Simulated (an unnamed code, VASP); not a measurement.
# Cross-check of HCl between VASP and the unnamed code, part 2 of 2

Aim: how closely do two programs agree when they are given the same cell, functional and k mesh? The cell is taken from a series of runs on this material, whose earlier steps may have relaxed, scaled, displaced or heated it; both programs get it as it stands.

VASP 6.6.1 and the unnamed code.

So far. Step 5 (VASP: single point, PBEsol, pair 2): The run ends at a pressure of 0.32 GPa, with forces up to 0.96 eV/Å. Step 6 (unnamed code: single point, PBEsol, pair 2): The run ends at a pressure of 0.50 GPa, with forces up to 0.92 eV/Å.

### 7. Differences

Both answers:

| quantity | unnamed code | VASP | difference |
| --- | --- | --- | --- |
| pressure (GPa) | 0.50 | 0.32 | +0.18 |
| gap on the k mesh (eV) | 3.133 | 3.191 | -0.058 |

Forces (eV/Å; atoms numbered as in POSCAR):

| atom | unnamed code x, y, z | VASP x, y, z |
| --- | --- | --- |
| H1 | -0.921, 0.000, 0.000 | -0.956, 0.000, 0.000 |
| H2 | 0.921, 0.000, 0.000 | 0.956, 0.000, 0.000 |
| Cl3 | 0.922, 0.000, 0.000 | 0.957, 0.000, 0.000 |
| Cl4 | -0.922, 0.000, 0.000 | -0.957, 0.000, 0.000 |

The forces differ by 20 meV/Å r.m.s., which is 3.7 % of the r.m.s. force of 0.552 eV/Å (both taken over all components). A gap on the mesh is an upper bound, since the band edges may lie between its points.

### 8. VASP: single point, PBEsol, pair 3

A single point takes one fixed geometry, so differences don't come from the geometry; what else differs is listed under the comparison.

INCAR reads:

```
SYSTEM = HCl
PREC = Accurate
ENCUT = 500
EDIFF = 1E-06
NELM = 120
ISMEAR = 0
SIGMA = 0.02
LREAL = .FALSE.
ALGO = Normal
GGA = PS
NBANDS = 14
LORBIT = 11
LWAVE = .FALSE.
LCHARG = .FALSE.
ISIF = 2
LASPH = .TRUE.
GGA_COMPAT = .FALSE.
EFERMI = MIDGAP
```

POSCAR reads:

```
HCl
1.0
   -3.0670550310      0.0000000000      0.0000000000
   -1.5335275155      0.0000000000      3.7677657129
    0.0000000000      7.5352019263      0.0000000000
H Cl
2 2
Direct
    0.5456463932      0.0000000000      0.5000000000
    0.9543536068      0.0000000000      1.0000000000
    0.9987007625      0.0000000000      0.5000000000
    0.5012992375      0.0000000000      1.0000000000
```

KPOINTS reads:

```
Automatic mesh
0
Gamma
8 8 4
0 0 0
```

PAW data sets: H and Cl (PBE family, release 64).

Command:

```console
mpirun -np 1 vasp_std
```

Numbers of over 12 decimals in the logs are rounded to 6 here.

The program printed:

```text
[... set-up lines as in an earlier step ...]
 entering main loop
       N       E                     dE             d eps       ncg     rms          rms(c)
DAV:   1     0.868908137905E+02    0.86891E+02   -0.59842E+03  1764   0.879E+02
DAV:   2    -0.465123053248E+01   -0.91542E+02   -0.85652E+02  2742   0.169E+02
DAV:   3    -0.117451798148E+02   -0.70939E+01   -0.70586E+01  2256   0.530E+01
DAV:   4    -0.118352852330E+02   -0.90105E-01   -0.90072E-01  2196   0.731E+00
[...]
DAV:  11    -0.117148757914E+02   -0.36631E-04   -0.31349E-05  2064   0.413E-02    0.843E-03
DAV:  12    -0.117148769513E+02   -0.11599E-05   -0.18652E-06  2060   0.103E-02    0.394E-03
DAV:  13    -0.117148773476E+02   -0.39636E-06   -0.34176E-07  1590   0.455E-03
   1 F= -.11714877E+02 E0= -.11714877E+02  d E =0.000000E+00
```

Hardware: 1 MPI rank of AMD EPYC 9R45 (Zen 5), shared host.

Parts of OUTCAR (step 8):

```text
  Total        2.2813800     -0.0508312     -0.0509200      0.0000000      0.0000000      0.0000000
  in kB       41.9766572     -0.9352784     -0.9369110      0.0000000      0.0000000      0.0000000
  external PRESSURE =      13.3681560 kB  Pullay stress =       0.0000000 kB

 POSITION                                       TOTAL-FORCE (eV/Angst)
 -----------------------------------------------------------------------------------
     -1.67353      3.76760      0.00000        -1.036456      0.000000      0.000000
     -2.92706      0.00000      0.00000         1.036456      0.000000      0.000000
     -3.06307      3.76760      0.00000         1.038659      0.000000      0.000000
     -1.53751      0.00000      0.00000        -1.038659      0.000000      0.000000
 -----------------------------------------------------------------------------------
    total drift:                               -0.000000     -0.000000      0.000000

  FREE ENERGIE OF THE ION-ELECTRON SYSTEM (eV)
  ---------------------------------------------------
  free  energy   TOTEN  =       -11.7148773476 eV

  energy  without entropy=      -11.7148773476  energy(sigma->0) =      -11.71487735

[... 2 parts as in an earlier step ...]

[... 1 further part left out ...]
[key lines of the parts left out:]
E-fermi :  -1.4220
```

The run ends at a pressure of 1.34 GPa, with forces up to 1.0 eV/Å.

### 9. The unnamed code: single point, PBEsol, pair 3

The same cell, functional, mesh and smearing now go to the unnamed code, which takes its cutoff from its data sets.

The cell is taken from a series of runs on this material, whose earlier steps may have relaxed, scaled, displaced or heated it; both programs get it as it stands.

input.yaml reads:

```yaml
crystal:
  lattice:
    - [-3.067055031, 0.0, 0.0]
    - [-1.5335275155, 0.0, 3.7677657129]
    - [0.0, 7.5352019263, 0.0]
  atoms:
    - { symbol: H, position: [0.5456463932, 0.0, 0.5] }
    - { symbol: H, position: [0.9543536068, 0.0, 0.0] }
    - { symbol: Cl, position: [-0.0012992375, 1.0, 0.5] }
    - { symbol: Cl, position: [0.5012992375, 0.0, 0.0] }
kpoints:
  mp_grid: { grid: [8, 8, 4] }
hamiltonian:
  xc: pbesol
scf:
  occupations: { method: gaussian, width: 0.02 }
output:
  forces: true
  stress: true
  eigenvalues: true
```

Command:

```console
dft run input.yaml --threads 4 --pin off --max-ram 7168MiB --backend cpu --events-out ev --progress --plain --runs-dir out
```

The program printed:

```text
[...]
Crystal: 4 atoms, lattice volume = 87.076 Å³
Basis set: ecut = 420 eV, 1669 PW (Γ), exchange–correlation on 48×60×108 points (8 copies of the dense FFT grid, shifted against one another)
Bands: 12, of which v1, the nominal top of the filled ones, is band 8 counted from 1 (7 counted from 0)
Symmetry: 8 space group operations
[...]
k-points: 63 of 256
[...]
--- Band table (eV; the first three rows and the last of 63) ---
  k-point 0: bands = [... 4 lower, -3.3527, -2.9324, -2.9322, -2.8210, 1.2147, 1.3151, 4.3072, 7.0682]
  k-point 1: bands = [... 4 lower, -3.3590, -3.1280, -2.9164, -2.8376, 1.2290, 1.2999, 4.6362, 6.4055]
  k-point 2: bands = [... 4 lower, -3.3712, -3.3712, -2.8774, -2.8774, 1.2642, 1.2642, 5.4402, 5.4402]
  k-point 62: bands = [... 4 lower, -2.6228, -2.6228, -2.6058, -2.6058, 6.5772, 6.5772, 7.0783, 7.0783]
[key lines of the parts left out:]
SCF converged after 6 iterations
Free energy (F): -2154.012859 eV
Fermi energy:    -0.705161 eV
P = ⅓ Tr σ = 1.5310 GPa (15.310 kbar)
```

The job ended after 0.97 s (4 threads of Arm Neoverse V2, shared host; peak memory 0.36 GiB).

The run ends at a pressure of 1.53 GPa, with forces up to 0.98 eV/Å.

### 10. Comparison

Compared:

| quantity | unnamed code | VASP | difference |
| --- | --- | --- | --- |
| pressure (GPa) | 1.53 | 1.34 | +0.19 |
| gap on the k mesh (eV) | 3.589 | 3.653 | -0.064 |

Forces (eV/Å; atoms numbered as in POSCAR):

| atom | unnamed code x, y, z | VASP x, y, z |
| --- | --- | --- |
| H1 | -0.977, 0.000, 0.000 | -1.036, 0.000, 0.000 |
| H2 | 0.977, 0.000, 0.000 | 1.036, 0.000, 0.000 |
| Cl3 | 0.979, 0.000, 0.000 | 1.039, 0.000, 0.000 |
| Cl4 | -0.979, 0.000, 0.000 | -1.039, 0.000, 0.000 |

The forces differ by 34 meV/Å r.m.s., which is 5.7 % of the r.m.s. force of 0.599 eV/Å (both taken over all components). A gap on the mesh is an upper bound, since the band edges may lie between its points.

### 11. Results

```yaml
r_m_s_force_difference_single_point_pbesol_pair_1: 3.2 % of the r.m.s. force
difference_in_gap_on_the_k_mesh_single_point_pbesol_pair_1: -0.056 eV
r_m_s_force_difference_single_point_pbesol_pair_2: 3.7 % of the r.m.s. force
difference_in_gap_on_the_k_mesh_single_point_pbesol_pair_2: -0.058 eV
r_m_s_force_difference_single_point_pbesol_pair_3: 5.7 % of the r.m.s. force
difference_in_gap_on_the_k_mesh_single_point_pbesol_pair_3: -0.064 eV
```

What this shows: The r.m.s. force difference is 5.7 % of the r.m.s. force (single point, PBEsol, pair 3), beyond the 3 % picked in this series as the mark of a large difference. What causes the difference of the single point, PBEsol, pair 2 pair stays open here. What causes the difference of the single point, PBEsol, pair 3 pair stays open here. 4 further pairs of this series are not shown here. Such differences can come from data sets, numerical settings and the points named under the comparisons, not from the functional's error against experiment.

[Lines on the potential files, build, host, timing and source positions are cut from VASP's logs without a mark.]

[Logs are printed without paths, hosts, clocks, repeated set-up lines and the standing remarks that a program may print on its own settings, such as how far it seeks lower states.]

[Hosts, paths, dates, database ids (printed as entryN), source tags and the programs' standing remarks are cut or masked in the printed files.]

[VASP runs that did not converge can be left out without a line of their own.]
